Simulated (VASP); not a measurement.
## Which magnetic order does NaFeO2 take?

Aim: compare collinear orders of NaFeO2. The start is a cell from a database of measured crystal structures.

Method: PBE, DFT+U (Fe d 4.5 eV), spin-polarised, from parallel moments; plane waves and PAW (Na_pv, Fe, O), in the first sound run; inputs show where later runs differ, in VASP 6.6.1.

The database entry behind the starting cell differs from later determinations by our own check (an axis about 1.0 % short against later determinations), so it need not match the best structure at ambient conditions.

### 1. The starting structure

Symmetry: R-3m, No. 166, trigonal system. Conventional cell: a = 3.019 Å, b = 3.019 Å, c = 15.934 Å, α = 90.00°, β = 90.00°, γ = 120.00°. Nearest to Na lie 6 O at 2.49 Å. Nearest to Fe lie 6 O at 1.95 Å. Nearest to O lie 3 Fe at 1.95 Å and 3 Na at 2.49 Å. Farther neighbours and most contacts between anions are not listed.

As a file:

```xyz
4
Lattice="1.5094 0.8714 5.3114 -1.5094 0.8714 5.3114 0.0000 -1.7429 5.3114" Properties=species:S:1:pos:R:3 pbc="T T T"
Na    0.0000    0.0000    0.0000
Fe    0.0000    0.0000    7.9670
O     0.0000    0.0000   12.3967
O     0.0000    0.0000    3.5374
```

### 2. Magnetic order, 4 atoms, start order ferro

Each run starts from other signs of the moments at the same geometry and cutoff; gentle mixing helps it keep them. Any wave vector in a name is a fraction of the reciprocal vectors of the first cell as typed.

Input file INCAR:

```
SYSTEM = NaFeO2
PREC = Accurate
ENCUT = 480
EDIFF = 1E-06
NELM = 150
ISMEAR = -1
SIGMA = 0.05
LREAL = .FALSE.
ALGO = Normal
GGA = PE
NBANDS = 20
ISPIN = 2
MAGMOM = 0 4 0 0
LDAU = .TRUE.
LDAUTYPE = 2
LDAUL = -1 2 -1
LDAUU = 0 4.5 0
LDAUJ = 0 0 0
LDAUPRINT = 1
LASPH = .TRUE.
LMAXMIX = 4
LORBIT = 11
LWAVE = .FALSE.
LCHARG = .TRUE.
KPAR = 4
AMIX = 0.2
BMIX = 1E-04
AMIX_MAG = 0.8
BMIX_MAG = 1E-04
```

Input file POSCAR:

```
NaFeO2
1.0
    1.5093688722      0.8714345246      5.3113564630
   -1.5093688722      0.8714345246      5.3113564630
    0.0000000000     -1.7428690493      5.3113564630
Na Fe O
1 1 2
Direct
    0.0000000000      0.0000000000      0.0000000000
    0.5000000000      0.5000000000      0.5000000000
    0.7780000000      0.7780000000      0.7780000000
    0.2220000000      0.2220000000      0.2220000000
```

Input file KPOINTS:

```
Automatic mesh
0
Gamma
10 10 10
0 0 0
```

Potentials, in the order of the species: Na_pv, Fe and O (PBE family, release 64).

The run is started by

```bash
> mpirun -np 4 vasp_std
```

The program printed:

```text
[banner, memory and clock lines left out]
running    4 mpi-ranks, on    1 nodes
 distrk:  each k-point on    1 cores,    4 groups
 distr:  one band on    1 cores,    1 groups

 POSCAR found type information on POSCAR NaFeO
 POSCAR found :  3 types and       4 ions
 LDA part: xc-table for (Slater+PW92), standard interpolation
 POSCAR, INCAR and KPOINTS ok, starting setup
 FFT: planning ... GRIDC
 FFT: planning ... GRID_SOFT
 FFT: planning ... GRID
 WAVECAR not read
 entering main loop
       N       E                     dE             d eps       ncg     rms          rms(c)
DAV:   1     0.266720683161E+03    0.26672E+03   -0.12993E+04  9396   0.156E+03
DAV:   2     0.145484687146E+01   -0.26527E+03   -0.24699E+03  9716   0.402E+02
DAV:   3    -0.286911877038E+02   -0.30146E+02   -0.29511E+02 10744   0.147E+02
DAV:   4    -0.295052069356E+02   -0.81402E+00   -0.81234E+00 10576   0.255E+01
DAV:   5    -0.295214261452E+02   -0.16219E-01   -0.16217E-01 10812   0.361E+00    0.319E+01
DAV:   6    -0.233301111214E+02    0.61913E+01   -0.12491E+01 13256   0.585E+01    0.335E+01
DAV:   7    -0.225656854115E+02    0.76443E+00   -0.50268E+00 14404   0.346E+01    0.304E+01
DAV:   8    -0.227840316052E+02   -0.21835E+00   -0.10437E+00 13044   0.213E+01    0.156E+01
DAV:   9    -0.231721112730E+02   -0.38808E+00   -0.87805E+00 13320   0.641E+01    0.243E+01
DAV:  10    -0.225636134863E+02    0.60850E+00   -0.49599E+00 12452   0.405E+01    0.103E+00
DAV:  11    -0.225878680225E+02   -0.24255E-01   -0.21559E-01  9928   0.371E+00    0.825E-01
DAV:  12    -0.225856401548E+02    0.22279E-02   -0.44817E-02 13612   0.415E+00    0.356E-01
DAV:  13    -0.225865585794E+02   -0.91842E-03   -0.48858E-03 11112   0.597E-01    0.292E-01
DAV:  14    -0.225859456995E+02    0.61288E-03   -0.49040E-03 12936   0.136E+00    0.190E-01
DAV:  15    -0.225860494882E+02   -0.10379E-03   -0.43390E-04 11528   0.268E-01    0.734E-02
DAV:  16    -0.225860519597E+02   -0.24715E-05   -0.62685E-05 12036   0.159E-01    0.218E-02
DAV:  17    -0.225860508260E+02    0.11337E-05   -0.11006E-05 11992   0.314E-02    0.712E-03
DAV:  18    -0.225860506807E+02    0.14525E-06   -0.68810E-07  5704   0.843E-03
   1 F= -.22586051E+02 E0= -.22586051E+02  d E =-.446378E-08  mag=     5.0001
```

Elapsed: 2.5 min, on 4 MPI ranks of Intel Xeon Platinum 8375C at 2.90GHz (Ice Lake), shared host; peak memory 1.5 GiB; 9.7 min of CPU time.

The logs omit lines about the potential files and the build; timing stands in the text.

OUTCAR, selected parts (step 2):

```text
ion  position               nearest neighbor table
   1  0.000  0.000  0.000-
   2  0.500  0.500  0.500-   4 1.95   3 1.95   4 1.95   4 1.95   3 1.95   3 1.95
   3  0.778  0.778  0.778-   2 1.95   2 1.95   2 1.95
   4  0.222  0.222  0.222-   2 1.95   2 1.95   2 1.95

  LATTYP: Found a trigonal (rhomboedric) cell.
 ALAT       =     5.5900000000
 COS(alpha) =     0.8541866934

 Subroutine GETGRP returns: Found 12 space group operations
 (whereof 12 operations were pure point group operations)

The static configuration has the point symmetry D_3d.

 Found    116 irreducible k-points:

   k-points           NKPTS =    116   k-points in BZ     NKDIM =    116   number of bands    NBANDS=     20

   dimension x,y,z NGX =    40 NGY =   40 NGZ =   40
   dimension x,y,z NGXF=    80 NGYF=   80 NGZF=   80

   ENCUT  =  480.0 eV  35.28 Ry    5.94 a.u.   9.99  9.99  9.99*2*pi/ulx,y,z

   NELECT =      27.0000    total number of electrons

 k-points in reciprocal lattice and weights: Automatic mesh
   0.00000000  0.00000000  0.00000000       0.001
   0.10000000  0.00000000  0.00000000       0.006
   0.20000000  0.00000000  0.00000000       0.006
   0.30000000 -0.00000000 -0.00000000       0.006
   0.40000000 -0.00000000  0.00000000       0.006
   0.50000000 -0.00000000  0.00000000       0.003
   0.10000000  0.10000000  0.00000000       0.006
   0.20000000  0.10000000  0.00000000       0.012
   0.30000000  0.10000000  0.00000000       0.012
[...]
-0.40000000  0.50000000  0.40000000       0.006
   0.50000000  0.50000000  0.50000000       0.001

atom =   2  type =  2  l = 2

 onsite density matrix

spin component  1

  1.0381 -0.0000  0.0000  0.0523  0.0000
 -0.0000  1.0402 -0.0000 -0.0000  0.0523
  0.0000 -0.0000  0.9829  0.0000 -0.0000
  0.0523 -0.0000  0.0000  1.0402  0.0000
  0.0000  0.0523 -0.0000  0.0000  1.0381

spin component  2

  0.1800  0.0000  0.0000  0.1217 -0.0000
  0.0000  0.2046 -0.0000  0.0000  0.1217
  0.0000 -0.0000  0.0739  0.0000 -0.0000
  0.1217  0.0000  0.0000  0.2046 -0.0000
 -0.0000  0.1217 -0.0000 -0.0000  0.1800

 occupancies and eigenvectors

  o =  0.0700  v =  0.0000  0.0000  0.0000  0.0000  0.0000  0.0000  0.6707 -0.0000  0.0000 -0.7418      0.0000  0.0000  0.0000  0.0000  0.0000  0.0000  0.0000  0.0000  0.0000  0.0000
  o =  0.0700  v =  0.0000  0.0000  0.0000  0.0000  0.0000 -0.7418  0.0000  0.0000  0.6707 -0.0000      0.0000  0.0000  0.0000  0.0000  0.0000  0.0000  0.0000  0.0000  0.0000  0.0000
  o =  0.0739  v =  0.0000  0.0000  0.0000  0.0000  0.0000  0.0000  0.0000  1.0000  0.0000 -0.0000      0.0000  0.0000  0.0000  0.0000  0.0000  0.0000  0.0000  0.0000  0.0000  0.0000
  o =  0.3147  v =  0.0000  0.0000  0.0000  0.0000  0.0000  0.0000  0.7418 -0.0000  0.0000  0.6707      0.0000  0.0000  0.0000  0.0000  0.0000  0.0000  0.0000  0.0000  0.0000  0.0000
  o =  0.3147  v =  0.0000  0.0000  0.0000  0.0000  0.0000 -0.6707  0.0000 -0.0000 -0.7418  0.0000      0.0000  0.0000  0.0000  0.0000  0.0000  0.0000  0.0000  0.0000  0.0000  0.0000
  o =  0.9829  v =  0.0000 -0.0000  1.0000 -0.0000  0.0000  0.0000  0.0000  0.0000  0.0000  0.0000      0.0000  0.0000  0.0000  0.0000  0.0000  0.0000  0.0000  0.0000  0.0000  0.0000
  o =  0.9868  v =  0.0000 -0.6999 -0.0000 -0.0000  0.7142  0.0000  0.0000  0.0000  0.0000  0.0000      0.0000  0.0000  0.0000  0.0000  0.0000  0.0000  0.0000  0.0000  0.0000  0.0000
  o =  0.9868  v =  0.7142  0.0000  0.0000 -0.6999 -0.0000  0.0000  0.0000  0.0000  0.0000  0.0000      0.0000  0.0000  0.0000  0.0000  0.0000  0.0000  0.0000  0.0000  0.0000  0.0000
  o =  1.0915  v =  0.0000  0.7142 -0.0000  0.0000  0.6999  0.0000  0.0000  0.0000  0.0000  0.0000      0.0000  0.0000  0.0000  0.0000  0.0000  0.0000  0.0000  0.0000  0.0000  0.0000
  o =  1.0915  v = -0.6999  0.0000 -0.0000 -0.7142  0.0000  0.0000  0.0000  0.0000  0.0000  0.0000      0.0000  0.0000  0.0000  0.0000  0.0000  0.0000  0.0000  0.0000  0.0000  0.0000

 average (electrostatic) potential at core
       1 -45.0540       2 -47.0957       3 -70.4591       4 -70.4591

 E-fermi :   4.7512

 spin component 1
 k-point     1 :       0.0000    0.0000    0.0000
  band No.  band energies     occupation
    ...
     12       1.9421      1.00000
     13       2.1731      1.00000
     14       2.1731      1.00000
     15       3.8151      1.00000
     16       3.8151      1.00000
     17       6.6924      0.00000
     18      11.2010      0.00000
     19      13.1209      0.00000
     20      19.5189      0.00000

 k-point     2 :       0.1000    0.0000    0.0000
  band No.  band energies     occupation
    ...
     12       1.7566      1.00000
     13       2.0560      1.00000
     14       2.0810      1.00000
     15       3.5161      1.00000
     16       3.7809      1.00000
     17       7.1246      0.00000
     18      11.4564      0.00000
     19      13.3787      0.00000
     20      18.4122      0.00000

 k-point     3 :       0.2000    0.0000    0.0000
  band No.  band energies     occupation
    ...
     12       1.1199      1.00000
     13       1.7623      1.00000
     14       2.3070      1.00000
     15       2.7312      1.00000
     16       3.7486      1.00000
     17       8.0918      0.00000
     18      11.9562      0.00000
     19      14.0547      0.00000
     20      16.6133      0.00000

 k-point     4 :       0.3000   -0.0000   -0.0000
  band No.  band energies     occupation
    ...
     12       0.5270      1.00000
     13       1.2312      1.00000
     14       1.9014      1.00000
     15       2.6157      1.00000
     16       3.7811      1.00000
     17       9.2207      0.00000
     18      12.2575      0.00000
     19      14.7172      0.00000
     20      15.0777      0.00000

 k-point     5 :       0.4000   -0.0000    0.0000
  band No.  band energies     occupation
    ...
     12      -0.3027      1.00000
     13       0.6748      1.00000
     14       1.4795      1.00000
     15       2.8567      1.00000
     16       3.8365      1.00000
     17      10.3761      0.00000
     18      12.1772      0.00000
     19      13.8958      0.00000
     20      14.8114      0.00000

 k-point     6 :       0.5000   -0.0000    0.0000
  band No.  band energies     occupation
    ...
     12      -0.3178      1.00000
     13       0.4137      1.00000
     14       1.3386      1.00000
     15       2.9576      1.00000
     16       3.8611      1.00000
     17      11.2480      0.00000
     18      11.7422      0.00000
     19      13.4239      0.00000
     20      14.6641      0.00000

  Total        5.3383300      5.3383300      4.9926388     -0.0000000     -0.0000000      0.0000000
  in kB      204.0464978    204.0464978    190.8331755     -0.0000000     -0.0000000      0.0000000
  external PRESSURE =     199.6420570 kB  Pullay stress =       0.0000000 kB

  energy-cutoff  :      480.00
  volume of cell :       41.92
      direct lattice vectors                 reciprocal lattice vectors
     1.509368872  0.871434525  5.311356463     0.331264285  0.191255524  0.062758607
    -1.509368872  0.871434525  5.311356463    -0.331264285  0.191255524  0.062758607
     0.000000000 -1.742869049  5.311356463     0.000000000 -0.382511048  0.062758607

 POSITION                                       TOTAL-FORCE (eV/Angst)
 -----------------------------------------------------------------------------------
      0.00000      0.00000      0.00000         0.000000      0.000000      0.000000
      0.00000     -0.00000      7.96703        -0.000000      0.000000     -0.000000
      0.00000     -0.00000     12.39671        -0.000000      0.000000     -3.807359
      0.00000     -0.00000      3.53736        -0.000000     -0.000000      3.807359
 -----------------------------------------------------------------------------------
    total drift:                               -0.000000      0.000000      0.000000

  FREE ENERGIE OF THE ION-ELECTRON SYSTEM (eV)
  ---------------------------------------------------
  free  energy   TOTEN  =       -22.5860506807 eV

  energy  without entropy=      -22.5860506763  energy(sigma->0) =      -22.58605068

 total charge
# of ion       s       p       d       tot
------------------------------------------
    1        0.063   5.996   0.000   6.059
    2        0.426   0.668   5.948   7.042
    3        1.565   3.523   0.000   5.088
    4        1.565   3.523   0.000   5.088
--------------------------------------------------
tot          3.619  13.711   5.948  23.277

 magnetization (x)
# of ion       s       p       d       tot
------------------------------------------
    1        0.004   0.003   0.000   0.007
    2        0.026   0.037   4.286   4.350
    3        0.018   0.252   0.000   0.271
    4        0.018   0.252   0.000   0.271
--------------------------------------------------
tot          0.067   0.545   4.286   4.898

[... 6 further parts left out ...]
```

The cell holds one magnetic atom, so no antiferromagnetic order fits into it. The gap is read on the k-mesh alone, so it is an upper bound where the band edges lie off the mesh.

Numbers from this step:

- electronic steps: 18
- electrons: 27
- free energy (TOTEN): -22.59 eV
- Fermi energy: 4.751 eV
- moment of the cell, from the last line of the log: 5.000 μB
- metallic: no
- gap on the k-mesh: 1.716 eV
- least direct gap on the k-mesh: 1.716 eV

Spin moment in the PAW sphere by atom:

| atom | spin moment in the PAW sphere (μB) |
| --- | --- |
| Na1 | 0.01 |
| Fe2 | 4.35 |
| O3 | 0.27 |
| O4 | 0.27 |

Force by atom:

| atom | x (eV/Å) | y (eV/Å) | z (eV/Å) | size |
| --- | --- | --- | --- | --- |
| Na1 | 0.00 | 0.00 | 0.00 | 0.00 |
| Fe2 | 0.00 | 0.00 | 0.00 | 0.00 |
| O3 | 0.00 | 0.00 | -3.81 | 3.81 |
| O4 | 0.00 | 0.00 | 3.81 | 3.81 |

Spin density in the ac plane of the conventional cell at fractional y = 0.000, with atoms of Na and Fe and O within 0.2 Å of it.

Ten even steps from '0' (0.0 e/Å³) to '9' (4.8 e/Å³), each cell a mean:
```
00000000000000
00000000000000
00000000000000
00000000000000
00000000000000
00000000000000
00000000000000
00000000000000
00000000000000
00000000000000
00000000000000
97410000000258
75310000000136
00000000000000
00000000000000
00000000000000
00000000000000
00000000000000
00000000000000
00000000000000
00000000000000
00000000000000
00000000000000
00000000000000
```
Columns run along a (3.0 Å), rows up along c (15.9 Å), edges of the conventional cell, whose origin can differ from the input's. Atoms in or near the plane, at fractional coordinates: Na at (0.00, 0.00), Fe at (0.00, 0.50), O at (0.00, 0.78), O at (0.00, 0.22).

Valence density in the ac plane of the conventional cell at fractional y = 0.000, with atoms of Na and Fe and O within 0.2 Å of it. It is the smooth field of the valence electrons, not physical close to the nuclei.

Ten steps, logarithmic in the rise over the least value, from '_' (0.03 × 1e0 e/Å³) to '@' (8.20 × 1e0 e/Å³), each cell a mean:
```
@@%%##==..__________::++##%%
..........::::::::::........
____..::::--======--::....__
--::::::----======--::::::::
%%##**++------::----==++##%%
@@%%##++==::....::::==**%%@@
++====::....______..::--====
__________..........________
__________..........________
____......::::::::::....____
==------------==----------==
@@%%##++------------==**##%%
%%%%**++--------------++##%%
::::::::::----------::::::::
________......::......______
__________..........________
......____..........__......
****++--::....__....::==++**
@@@@##**==::::..::--==**%%@@
##**++==--------------==****
::::::::----======--::::::::
____....::--====----::....__
----::........::........::--
@@@@%%++..__________::**%%@@
```
Columns run along a (3.0 Å), rows up along c (15.9 Å), edges of the conventional cell, whose origin can differ from the input's. Atoms in or near the plane, at fractional coordinates: Na at (0.00, 0.00), Fe at (0.00, 0.50), O at (0.00, 0.78), O at (0.00, 0.22).

The largest moment at the end is 4.35 μB, and the moments of the cell sum to 5.00 μB.

### 3. Magnetic order, 8 atoms, start order antiferro q=(0,1/2,1/2)

This step: PBE, DFT+U (Fe d 4.5 eV), spin-polarised, from moments of both signs; plane waves and PAW (Na_pv, Fe, O) (VASP 6.6.1).

System of this step: NaFeO2. Symmetry: R-3m, No. 166, trigonal system. The conventional cell has a = 3.019 Å, b = 3.019 Å, c = 15.934 Å, α = 90.00°, β = 90.00°, γ = 120.00°. Na has 6 O at 2.49 Å nearest. Fe has 6 O at 1.95 Å nearest. Nearest to O lie 3 Fe at 1.95 Å and 3 Na at 2.49 Å. Farther neighbours and most contacts between anions are not listed.

Edit INCAR of step 2 so:

```diff
@@ -10,5 +10,5 @@
 GGA = PE
-NBANDS = 20
+NBANDS = 36
 ISPIN = 2
-MAGMOM = 0 4 0 0
+MAGMOM = 0 0 4 -4 0 0 0 0
 LDAU = .TRUE.
```

Input file POSCAR:

```
NaFeO2
1.0
    1.5093688722      0.8714345246      5.3113564630
   -3.0187377444      1.7428690492     10.6227129260
   -1.5093688722     -0.8714345247     10.6227129260
Na Fe O
2 2 4
Direct
    0.0000000000      0.0000000000      0.0000000000
    0.0000000000      0.5000000000      0.0000000000
    0.5000000000      0.0000000000      0.5000000000
    0.5000000000      0.5000000000      0.5000000000
    0.7780000000      0.0000000000      0.7780000000
    0.7780000000      0.5000000000      0.7780000000
    0.2220000000      0.0000000000      0.2220000000
    0.2220000000      0.5000000000      0.2220000000
```

Input file KPOINTS:

```
Automatic mesh
0
Gamma
10 5 10
0 0 0
```

The run is started by

```bash
> mpirun -np 4 vasp_std
```

The program printed:

```text
[banner, memory and clock lines left out]
running    4 mpi-ranks, on    1 nodes
[...]
LDA part: xc-table for (Slater+PW92), standard interpolation
|                                                                             |
|           W    W    AA    RRRRR   N    N  II  N    N   GGGG   !!!           |
|           W    W   A  A   R    R  NN   N  II  NN   N  G    G  !!!           |
|           W    W  A    A  R    R  N N  N  II  N N  N  G       !!!           |
|           W WW W  AAAAAA  RRRRR   N  N N  II  N  N N  G  GGG   !            |
|           WW  WW  A    A  R   R   N   NN  II  N   NN  G    G                |
|           W    W  A    A  R    R  N    N  II  N    N   GGGG   !!!           |
|                                                                             |
|     Your reciprocal lattice and k-lattice belong to different lattice       |
|     classes:                                                                |
|                                                                             |
|        The reciprocal lattice is simple monoclinic,                         |
|        whereas your k-lattice is rhombohedral (trigonal).                   |
|                                                                             |
|     Results are often still useful ...                                      |
|                                                                             |

 POSCAR, INCAR and KPOINTS ok, starting setup
[...]
entering main loop
       N       E                     dE             d eps       ncg     rms          rms(c)
DAV:   1     0.672141764699E+03    0.67214E+03   -0.24998E+04 23272   0.180E+03
DAV:   2     0.616356316721E+02   -0.61051E+03   -0.57635E+03 23160   0.489E+02
DAV:   3    -0.523543322909E+02   -0.11399E+03   -0.11027E+03 27364   0.215E+02
DAV:   4    -0.589207242439E+02   -0.65664E+01   -0.65206E+01 25892   0.556E+01
[...]
DAV:  15    -0.453382123320E+02   -0.67896E-03   -0.12704E-03 30816   0.381E-01    0.342E-01
DAV:  16    -0.453380831617E+02    0.12917E-03   -0.66656E-04 30712   0.510E-01    0.888E-02
DAV:  17    -0.453380772031E+02    0.59586E-05   -0.13388E-04 29340   0.190E-01    0.468E-02
 hard stop encountered!  aborting job ...
|                                                                             |
|           W    W    AA    RRRRR   N    N  II  N    N   GGGG   !!!           |
|           W    W   A  A   R    R  NN   N  II  NN   N  G    G  !!!           |
|           W    W  A    A  R    R  N N  N  II  N N  N  G       !!!           |
|           W WW W  AAAAAA  RRRRR   N  N N  II  N  N N  G  GGG   !            |
|           WW  WW  A    A  R   R   N   NN  II  N   NN  G    G                |
|           W    W  A    A  R    R  N    N  II  N    N   GGGG   !!!           |
|                                                                             |
|     The electronic self-consistency was not achieved in the given           |
|     number of steps (NELM). The forces and other quantities evaluated       |
|     might not be reliable so examine the results carefully. If you find     |
|     spurious results, we suggest increasing NELM, if you were close to      |
|     convergence or switching to a different ALGO or adjusting the           |
|     density mixing parameters otherwise.                                    |
|                                                                             |

 soft stop encountered!  aborting job ...
```

Wall time 26 min (4 MPI ranks).

The run was stopped at its time limit, and its numbers are not used.

(Continued in part 2 of 2.)

[Lines on the potential files, build, host, timing and source positions are cut from VASP's logs without a mark.]

[Logs are printed without paths, hosts, clocks, repeated set-up lines and the standing remarks that a program may print on its own settings, such as how far it seeks lower states.]

[Hosts, paths, dates, database ids (printed as entryN), source tags and the programs' standing remarks are cut or masked in the printed files.]

[Runs that stopped without an error message from VASP are left out.]

[In band tables of VASP the shares of atoms and orbitals are scaled to a sum of 1 inside the atoms' spheres.]
